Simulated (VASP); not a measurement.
# Lattice of CaMoO4 (powellite) across functionals and dispersion corrections, part 3 of 4

Which functional gives the lattice of CaMoO4 (powellite) as experiment finds it, and is a dearer one worth its cost? The start is a cell from a database of measured crystal structures.

VASP 6.6.1, plane waves and PAW; the level of theory is named at each step.

So far. Step 2 (Relaxation with LDA): It ends with a largest force of 0.008 eV/Å and a pressure of -0.08 GPa. The volume lies -6.1 % from that of the database's start, which holds the thermal and zero-point expansion of its experiment. LDA is known to overbind. The conventional cell has a = 5.144 and c = 11.069 Å. Step 3 (Relaxation with PBEsol): It ends at 12.78 Å³/atom, -1.6 % from the start, with -0.01 GPa left. The conventional cell has a = 5.211 and c = 11.297 Å.

## (4) Relaxation with r2SCAN

This step: r2SCAN; plane waves and PAW (Ca_sv, Mo_sv, O) (VASP 6.6.1).

r2SCAN adds the kinetic-energy density, costs more than a GGA and is run with LASPH.

File INCAR:

```
SYSTEM = CaMoO4
PREC = Accurate
ENCUT = 560
EDIFF = 1E-06
NELM = 100
ISMEAR = -1
SIGMA = 0.05
LREAL = .FALSE.
ALGO = Normal
METAGGA = R2SCAN
LASPH = .TRUE.
NBANDS = 60
LORBIT = 11
LWAVE = .FALSE.
LCHARG = .FALSE.
KPAR = 8
IBRION = 2
NSW = 60
ISIF = 3
EDIFFG = -0.01
```

File POSCAR:

```
CaMoO4
1.0
   -5.2236000000      0.0000000000      0.0000000000
    0.0000000000      5.2236000000      0.0000000000
    2.6118000000     -2.6118000000     -5.7142500000
Ca Mo O
2 2 8
Direct
    0.7500000000      0.2500000000      0.5000000000
    0.0000000000      0.0000000000      0.0000000000
    0.2500000000      0.7500000000      0.5000000000
    0.5000000000      0.5000000000      0.0000000000
    0.0175400000      0.9089600000      0.3312000000
    0.6589600000      0.5636600000      0.8312000000
    0.3136600000      0.4222400000      0.3312000000
    0.1722400000      0.2675400000      0.8312000000
    0.7324600000      0.3410400000      0.1688000000
    0.0910400000      0.6863400000      0.6688000000
    0.4363400000      0.8277600000      0.1688000000
    0.5777600000      0.9824600000      0.6688000000
```

File KPOINTS:

```
Automatic mesh
0
Gamma
4 4 4
0 0 0
```

Potentials, in the order of the species: Ca_sv, Mo_sv and O (PBE family, release 64).

Command:

```console
$ mpirun -np 8 vasp_std
```

What it wrote:

```text
[banner, memory and clock lines left out]
running    8 mpi-ranks, on    1 nodes
[...]
[... a notice as in an earlier step ...]

 [... a notice as in an earlier step ...]

 LDA part: xc-table for (None), standard interpolation
 POSCAR, INCAR and KPOINTS ok, starting setup
[...]
entering main loop
       N       E                     dE             d eps       ncg     rms          rms(c)
DAV:   1     0.103891359773E+04    0.10389E+04   -0.57562E+04  1680   0.175E+03
DAV:   2    -0.118812086190E+03   -0.11577E+04   -0.11257E+04  2040   0.492E+02
DAV:   3    -0.199454399385E+03   -0.80642E+02   -0.80162E+02  2204   0.137E+02
DAV:   4    -0.202149324450E+03   -0.26949E+01   -0.26882E+01  2728   0.216E+01
[...]
DAV:  14    -0.147205383934E+03   -0.27446E-05   -0.20786E-05  2072   0.211E-02    0.444E-03
DAV:  15    -0.147205385246E+03   -0.13114E-05   -0.93940E-07  1136   0.585E-03    0.162E-03
DAV:  16    -0.147205385281E+03   -0.35214E-07   -0.29080E-07  1008   0.314E-03
   1 F= -.14720539E+03 E0= -.14720539E+03  d E =-.147205E+03
[... from here on, the cycles between the ionic steps are left out ...]
   2 F= -.14716402E+03 E0= -.14716402E+03  d E =0.413615E-01
   3 F= -.14721212E+03 E0= -.14721212E+03  d E =-.673256E-02
   4 F= -.14721212E+03 E0= -.14721212E+03  d E =-.673014E-02
   5 F= -.14721280E+03 E0= -.14721280E+03  d E =-.684346E-03
   6 F= -.14721409E+03 E0= -.14721409E+03  d E =-.197897E-02
   7 F= -.14721319E+03 E0= -.14721319E+03  d E =-.107026E-02
   8 F= -.14721431E+03 E0= -.14721431E+03  d E =-.219821E-02
   9 F= -.14721493E+03 E0= -.14721493E+03  d E =-.615067E-03
  10 F= -.14721513E+03 E0= -.14721513E+03  d E =-.818493E-03
  11 F= -.14721479E+03 E0= -.14721479E+03  d E =0.345457E-03
  12 F= -.14721524E+03 E0= -.14721524E+03  d E =-.110598E-03
[...]
reached required accuracy - stopping structural energy minimisation
```

Elapsed: 7.1 min, on 8 MPI ranks of Intel Xeon 6975P-C (Granite Rapids), shared host; peak memory 3.5 GiB; 51 min of CPU time.

Parts of OUTCAR (step 4):

```text
  Total       -0.0140818     -0.0140818      0.0241182      0.0000018      0.0000000      0.0000000
  in kB       -0.1445562     -0.1445562      0.2475853      0.0000182      0.0000000      0.0000000
  external PRESSURE =      -0.0138423 kB  Pullay stress =       0.0000000 kB

 POSITION                                       TOTAL-FORCE (eV/Angst)
 -----------------------------------------------------------------------------------
     -2.61807      0.00000     -2.84629         0.000000     -0.000000     -0.000000
     -0.00000     -0.00000     -0.00000         0.000000     -0.000000     -0.000000
      0.00000      2.61807     -2.84629         0.000000     -0.000000     -0.000000
     -2.61807      2.61807     -0.00000         0.000000     -0.000000     -0.000000
      0.78972      3.88610     -1.87854         0.004679      0.003439     -0.001117
     -1.26803      0.78972     -4.72483        -0.003439      0.004679     -0.001117
     -0.78972      1.35004     -1.87854        -0.004679     -0.003439     -0.001117
      1.26803     -0.78972     -4.72483         0.003439     -0.004679     -0.001117
     -3.40779      1.35004     -0.96775        -0.004679     -0.003439      0.001117
      1.26803      1.82835     -3.81403         0.003439     -0.004679      0.001117
     -1.82835      3.88610     -0.96775         0.004679      0.003439      0.001117
     -1.26803      3.40779     -3.81403        -0.003439      0.004679      0.001117
 -----------------------------------------------------------------------------------
    total drift:                                0.000000     -0.000000     -0.000000

  FREE ENERGIE OF THE ION-ELECTRON SYSTEM (eV)
  ---------------------------------------------------
  free  energy   TOTEN  =      -147.2152427301 eV

  energy  without entropy=     -147.2152427301  energy(sigma->0) =     -147.21524273

[... 2 parts as in an earlier step ...]

[... 2 further parts left out ...]
[key lines of the parts left out:]
E-fermi :   3.3225
```

Step by step:

| step | energy less that of the first step (eV) | largest force (eV/Å) | pressure (GPa) | volume (Å³) |
| --- | --- | --- | --- | --- |
| 1 | 0.0000 | 0.2705 | 1.37 | 155.92 |
| 2 | 0.0414 | 0.6744 | -3.81 | 158.43 |
| 3 | -0.0067 | 0.0371 | -0.10 | 156.59 |
| 4 | -0.0067 | 0.0379 | -0.07 | 156.58 |
| 5 | -0.0074 | 0.0355 | -0.04 | 156.48 |
| 6 | -0.0087 | 0.0306 | 0.04 | 156.19 |
| 7 | -0.0078 | 0.0353 | 0.19 | 155.61 |
| 8 | -0.0089 | 0.0303 | 0.08 | 156.02 |
| 9 | -0.0095 | 0.0232 | -0.04 | 156.09 |
| 10 | -0.0097 | 0.0291 | -0.17 | 156.15 |
| 11 | -0.0094 | 0.0695 | 0.33 | 155.91 |
| 12 | -0.0099 | 0.0059 | 0.00 | 156.07 |

| conventional cell, symmetrised | before | after | change |
| --- | --- | --- | --- |
| a (Å) | 5.224 | 5.236 | +0.2 % |
| b (Å) | 5.224 | 5.236 | +0.2 % |
| c (Å) | 11.428 | 11.385 | -0.4 % |
| volume (Å³/atom) | 12.99 | 13.01 | +0.1 % |

The atoms that moved most (Å, as changes of fractional coordinates times the final cell):

| atom | dx | dy | dz | length |
| --- | --- | --- | --- | --- |
| O7 | -0.014 | 0.006 | 0.007 | 0.017 |
| O11 | 0.014 | -0.006 | -0.007 | 0.017 |
| O8 | -0.006 | -0.014 | 0.007 | 0.017 |
| O5 | 0.014 | -0.006 | 0.007 | 0.017 |
| O9 | -0.014 | 0.006 | -0.007 | 0.017 |
| O12 | 0.006 | 0.014 | -0.007 | 0.017 |
| O10 | -0.006 | -0.014 | -0.007 | 0.017 |
| O6 | 0.006 | 0.014 | 0.007 | 0.017 |

Final coordinates:

```cif
data_structure
_symmetry_space_group_name_H-M 'P 1'
_symmetry_Int_Tables_number 1
_cell_length_a 5.2361
_cell_length_b 5.2361
_cell_length_c 6.7907
_cell_angle_alpha 112.677
_cell_angle_beta 112.677
_cell_angle_gamma 90.000
_cell_volume 156.07
loop_
_atom_site_label
_atom_site_type_symbol
_atom_site_fract_x
_atom_site_fract_y
_atom_site_fract_z
_atom_site_occupancy
Ca1 Ca 0.75000 0.25000 0.50000 1
Ca2 Ca 0.00000 0.00000 0.00000 1
Mo3 Mo 0.25000 0.75000 0.50000 1
Mo4 Mo 0.50000 0.50000 0.00000 1
O5 O 0.01418 0.90717 0.33000 1
O6 O 0.65717 0.56582 0.83000 1
O7 O 0.31582 0.42283 0.33000 1
O8 O 0.17283 0.26418 0.83000 1
O9 O 0.73582 0.34283 0.17000 1
O10 O 0.09283 0.68418 0.67000 1
O11 O 0.43418 0.82717 0.17000 1
O12 O 0.57717 0.98582 0.67000 1
```

It ends at 13.01 Å³/atom, +0.1 % from the start, with 0.00 GPa left. The conventional cell has a = 5.236 and c = 11.385 Å.

## (5) Relaxation with r2SCAN + rVV10

This step: r2SCAN with rVV10; plane waves and PAW (Ca_sv, Mo_sv, O) (VASP 6.6.1).

LUSE_VDW switches on a nonlocal correlation term for dispersion.

Changes to INCAR since step 4:

```diff
@@ -10,2 +10,6 @@
 METAGGA = R2SCAN
+LUSE_VDW = .TRUE.
+IVDW_NL = 2
+BPARAM = 11.95
+CPARAM = 0.0093
 LASPH = .TRUE.
```

POSCAR is that of step 4.

KPOINTS is that of step 4.

Command:

```console
$ mpirun -np 8 vasp_std
```

What it wrote:

```text
[banner, memory and clock lines left out]
running    8 mpi-ranks, on    1 nodes
[...]
[... a notice as in an earlier step ...]

|                                                                             |
|               ----> ADVICE to this user running VASP <----                  |
|                                                                             |
|     You have switched on vdW-DFT.                                           |
|     This routine was written and supplied by Jiri Klimes. We recommend      |
|     that you carefully read and cite the following publications:            |
|       J. Klimes, D.R. Bowler, A. Michelides                                 |
|          J. Phys.: Cond Matt. 22 022201 (2010)                              |
|       J. Klimes, D.R. Bowler, A. Michelides                                 |
|          Phys. Rev. B. 83, 195131 (2011)                                    |
|     and references therein.                                                 |
[...]
Total rVV10 correction in eV:      2.5822155    96.0288791
Total rVV10 correction in eV:      2.5822130    96.0288791
Total rVV10 correction in eV:      2.5822130    96.0288791
Total rVV10 correction in eV:      2.5822130    96.0288791
Total rVV10 correction in eV:      2.5822130    96.0288791
Total rVV10 correction in eV:      2.5822130    96.0288791
Total rVV10 correction in eV:      2.5822130    96.0288791
Total rVV10 correction in eV:      2.5822130    96.0288791
Total rVV10 correction in eV:      2.5822130    96.0288791
   1 F= -.14461943E+03 E0= -.14461943E+03  d E =-.144619E+03
[... from here on, the cycles between the ionic steps are left out ...]
   2 F= -.14460741E+03 E0= -.14460741E+03  d E =0.120215E-01
   3 F= -.14462732E+03 E0= -.14462732E+03  d E =-.788551E-02
   4 F= -.14463547E+03 E0= -.14463547E+03  d E =-.815060E-02
   5 F= -.14463611E+03 E0= -.14463611E+03  d E =-.879270E-02
   6 F= -.14463753E+03 E0= -.14463753E+03  d E =-.142077E-02
   7 F= -.14464046E+03 E0= -.14464046E+03  d E =-.435031E-02
   8 F= -.14464028E+03 E0= -.14464028E+03  d E =-.416582E-02
   9 F= -.14464140E+03 E0= -.14464140E+03  d E =-.528900E-02
  10 F= -.14463875E+03 E0= -.14463875E+03  d E =0.264988E-02
  11 F= -.14464162E+03 E0= -.14464162E+03  d E =-.218462E-03
[...]
reached required accuracy - stopping structural energy minimisation
```

Wall time 21 min (8 MPI ranks); peak memory 5.8 GiB; 2.5 h of CPU time.

Parts of OUTCAR (step 5):

```text
  Total        0.0461568      0.0461568      0.0654404      0.0000018      0.0000000      0.0000000
  in kB        0.4818163      0.4818163      0.6831114      0.0000185      0.0000000      0.0000000
  external PRESSURE =       0.5489147 kB  Pullay stress =       0.0000000 kB

 POSITION                                       TOTAL-FORCE (eV/Angst)
 -----------------------------------------------------------------------------------
     -2.60532      0.00000     -2.82652        -0.000000     -0.000000      0.000000
      0.00000      0.00000     -0.00000        -0.000000     -0.000000      0.000000
      0.00000      2.60532     -2.82652        -0.000000     -0.000000      0.000000
     -2.60532      2.60532     -0.00000        -0.000000     -0.000000      0.000000
      0.79724      3.86801     -1.85800         0.004158     -0.001556     -0.007656
     -1.26269      0.79724     -4.68453         0.001556      0.004158     -0.007656
     -0.79724      1.34263     -1.85800        -0.004158      0.001556     -0.007656
      1.26269     -0.79724     -4.68453        -0.001556     -0.004158     -0.007656
     -3.40256      1.34263     -0.96852        -0.004158      0.001556      0.007656
      1.26269      1.80808     -3.79504        -0.001556     -0.004158      0.007656
     -1.80808      3.86801     -0.96852         0.004158     -0.001556      0.007656
     -1.26269      3.40256     -3.79504         0.001556      0.004158      0.007656
 -----------------------------------------------------------------------------------
    total drift:                               -0.000000     -0.000000     -0.000000

  FREE ENERGIE OF THE ION-ELECTRON SYSTEM (eV)
  ---------------------------------------------------
  free  energy   TOTEN  =      -144.6416194024 eV

  energy  without entropy=     -144.6416194024  energy(sigma->0) =     -144.64161940

[... 2 parts as in an earlier step ...]

[... 2 further parts left out ...]
[key lines of the parts left out:]
E-fermi :   3.5270
```

Step by step:

| step | energy less that of the first step (eV) | largest force (eV/Å) | pressure (GPa) | volume (Å³) |
| --- | --- | --- | --- | --- |
| 1 | 0.0000 | 0.3222 | 0.23 | 155.92 |
| 2 | 0.0120 | 0.4580 | -3.12 | 156.35 |
| 3 | -0.0079 | 0.0467 | -1.08 | 156.08 |
| 4 | -0.0160 | 0.0561 | -0.23 | 154.48 |
| 5 | -0.0167 | 0.0616 | 0.11 | 153.87 |
| 6 | -0.0181 | 0.0552 | 0.06 | 153.83 |
| 7 | -0.0210 | 0.0437 | -0.07 | 153.71 |
| 8 | -0.0208 | 0.0763 | -0.34 | 153.47 |
| 9 | -0.0220 | 0.0512 | -0.19 | 153.60 |
| 10 | -0.0193 | 0.1695 | 0.97 | 153.08 |
| 11 | -0.0222 | 0.0089 | 0.05 | 153.48 |

| conventional cell, symmetrised | before | after | change |
| --- | --- | --- | --- |
| a (Å) | 5.224 | 5.211 | -0.2 % |
| b (Å) | 5.224 | 5.211 | -0.2 % |
| c (Å) | 11.428 | 11.306 | -1.1 % |
| volume (Å³/atom) | 12.99 | 12.79 | -1.6 % |

The atoms that moved most (Å, as changes of fractional coordinates times the final cell):

| atom | dx | dy | dz | length |
| --- | --- | --- | --- | --- |
| O10 | -0.005 | -0.026 | -0.014 | 0.030 |
| O6 | 0.005 | 0.026 | 0.014 | 0.030 |
| O11 | 0.026 | -0.005 | -0.014 | 0.030 |
| O7 | -0.026 | 0.005 | 0.014 | 0.030 |
| O9 | -0.026 | 0.005 | -0.014 | 0.030 |
| O5 | 0.026 | -0.005 | 0.014 | 0.030 |
| O12 | 0.005 | 0.026 | -0.014 | 0.030 |
| O8 | -0.005 | -0.026 | 0.014 | 0.030 |

Final coordinates:

```xyz
12
Lattice="-5.2106 0.0000 0.0000 0.0000 5.2106 0.0000 2.6053 -2.6053 -5.6530" Properties=species:S:1:pos:R:3 pbc="T T T"
Ca   -2.6053    0.0000   -2.8265
Ca    0.0000    0.0000    0.0000
Mo    0.0000    2.6053   -2.8265
Mo   -2.6053    2.6053    0.0000
O     0.7972    3.8680   -1.8580
O    -1.2627    0.7972   -4.6845
O    -0.7972    1.3426   -1.8580
O     1.2627   -0.7972   -4.6845
O    -3.4026    1.3426   -0.9685
O     1.2627    1.8081   -3.7950
O    -1.8081    3.8680   -0.9685
O    -1.2627    3.4026   -3.7950
```

It ends at 12.79 Å³/atom, -1.6 % from the start, with 0.05 GPa left. The conventional cell has a = 5.211 and c = 11.306 Å. Against plain r2SCAN, the dispersion term moves a by -0.5 % and c by -0.7 %.

## (6) Relaxation with r2SCAN + D4

This step: r2SCAN with D4; plane waves and PAW (Ca_sv, Mo_sv, O) (VASP 6.6.1).

A dispersion term adds the long-range attraction that semilocal functionals lack. D4 lets the coefficients depend on atomic charges too.

Changes to INCAR since step 5:

```diff
@@ -10,6 +10,7 @@
 METAGGA = R2SCAN
-LUSE_VDW = .TRUE.
-IVDW_NL = 2
-BPARAM = 11.95
-CPARAM = 0.0093
+IVDW = 13
+VDW_S6 = 1
+VDW_S8 = 0.6018749
+VDW_A1 = 0.51559235
+VDW_A2 = 5.77342911
 LASPH = .TRUE.
```

POSCAR is that of step 5.

KPOINTS is that of step 5.

Command:

```console
$ mpirun -np 8 vasp_std
```

What it wrote:

```text
[... set-up lines as in an earlier step ...]
 entering main loop
       N       E                     dE             d eps       ncg     rms          rms(c)
[... 16 cycles as in an earlier step ...]
   1 F= -.14811354E+03 E0= -.14811354E+03  d E =-.148114E+03
[... from here on, the cycles between the ionic steps are left out ...]
   2 F= -.14810068E+03 E0= -.14810068E+03  d E =0.128608E-01
   3 F= -.14811843E+03 E0= -.14811843E+03  d E =-.489445E-02
   4 F= -.14812270E+03 E0= -.14812270E+03  d E =-.426410E-02
   5 F= -.14812344E+03 E0= -.14812344E+03  d E =-.500042E-02
   6 F= -.14812346E+03 E0= -.14812346E+03  d E =-.502303E-02
   7 F= -.14812448E+03 E0= -.14812448E+03  d E =-.102028E-02
   8 F= -.14812644E+03 E0= -.14812644E+03  d E =-.297802E-02
   9 F= -.14812542E+03 E0= -.14812542E+03  d E =-.195808E-02
  10 F= -.14812683E+03 E0= -.14812683E+03  d E =-.337253E-02
  11 F= -.14812700E+03 E0= -.14812700E+03  d E =-.172017E-03
  12 F= -.14812710E+03 E0= -.14812710E+03  d E =-.269173E-03
[...]
reached required accuracy - stopping structural energy minimisation
```

The job ended after 8.8 min (8 MPI ranks; peak memory 3.3 GiB; 62 min of CPU time).

Parts of OUTCAR (step 6):

```text
  Edisp (eV):   -0.91651

  Total      -0.03070    -0.03070     0.00950     0.00000     0.00000    -0.00000
  in kB      -0.31854    -0.31854     0.09860     0.00002     0.00000    -0.00000
  external pressure =       -0.18 kB  Pullay stress =        0.00 kB

 POSITION                                       TOTAL-FORCE (eV/Angst)
 -----------------------------------------------------------------------------------
     -2.60985      0.00000     -2.83358        -0.000000     -0.000000     -0.000000
     -0.00000      0.00000     -0.00000        -0.000000     -0.000000     -0.000000
      0.00000      2.60985     -2.83358        -0.000000     -0.000000     -0.000000
     -2.60985      2.60985     -0.00000        -0.000000     -0.000000     -0.000000
      0.79310      3.87465     -1.86638         0.006275      0.003996     -0.002389
     -1.26480      0.79310     -4.69996        -0.003996      0.006275     -0.002389
     -0.79310      1.34505     -1.86638        -0.006275     -0.003996     -0.002389
      1.26480     -0.79310     -4.69996         0.003996     -0.006275     -0.002389
     -3.40295      1.34505     -0.96720        -0.006275     -0.003996      0.002389
      1.26480      1.81674     -3.80077         0.003996     -0.006275      0.002389
     -1.81674      3.87465     -0.96720         0.006275      0.003996      0.002389
     -1.26480      3.40295     -3.80077        -0.003996      0.006275      0.002389
 -----------------------------------------------------------------------------------
    total drift:                               -0.000000     -0.000000      0.000000

  FREE ENERGIE OF THE ION-ELECTRON SYSTEM (eV)
  ---------------------------------------------------
  free  energy   TOTEN  =      -148.1270993527 eV

  energy  without entropy=     -148.1270993527  energy(sigma->0) =     -148.12709935

[... 2 parts as in an earlier step ...]

[... 2 further parts left out ...]
[key lines of the parts left out:]
E-fermi :   3.4676
```

It ends at 12.87 Å³/atom, -1.0 % from the start, with -0.02 GPa left. The conventional cell has a = 5.220 and c = 11.334 Å. Against plain r2SCAN, the dispersion term moves a by -0.3 % and c by -0.4 %.

(Part 3 of 4 ends here.)

[Lines on the potential files, build, host, timing and source positions are cut from VASP's logs without a mark.]

[Logs are printed without paths, hosts, clocks, repeated set-up lines and the standing remarks that a program may print on its own settings, such as how far it seeks lower states.]

[Hosts, paths, dates, database ids (printed as entryN), source tags and the programs' standing remarks are cut or masked in the printed files.]

[A measured line is paired with the nearest computed mode of its activity, which favours agreement.]

[In band tables of VASP the shares of atoms and orbitals are scaled to a sum of 1 inside the atoms' spheres.]
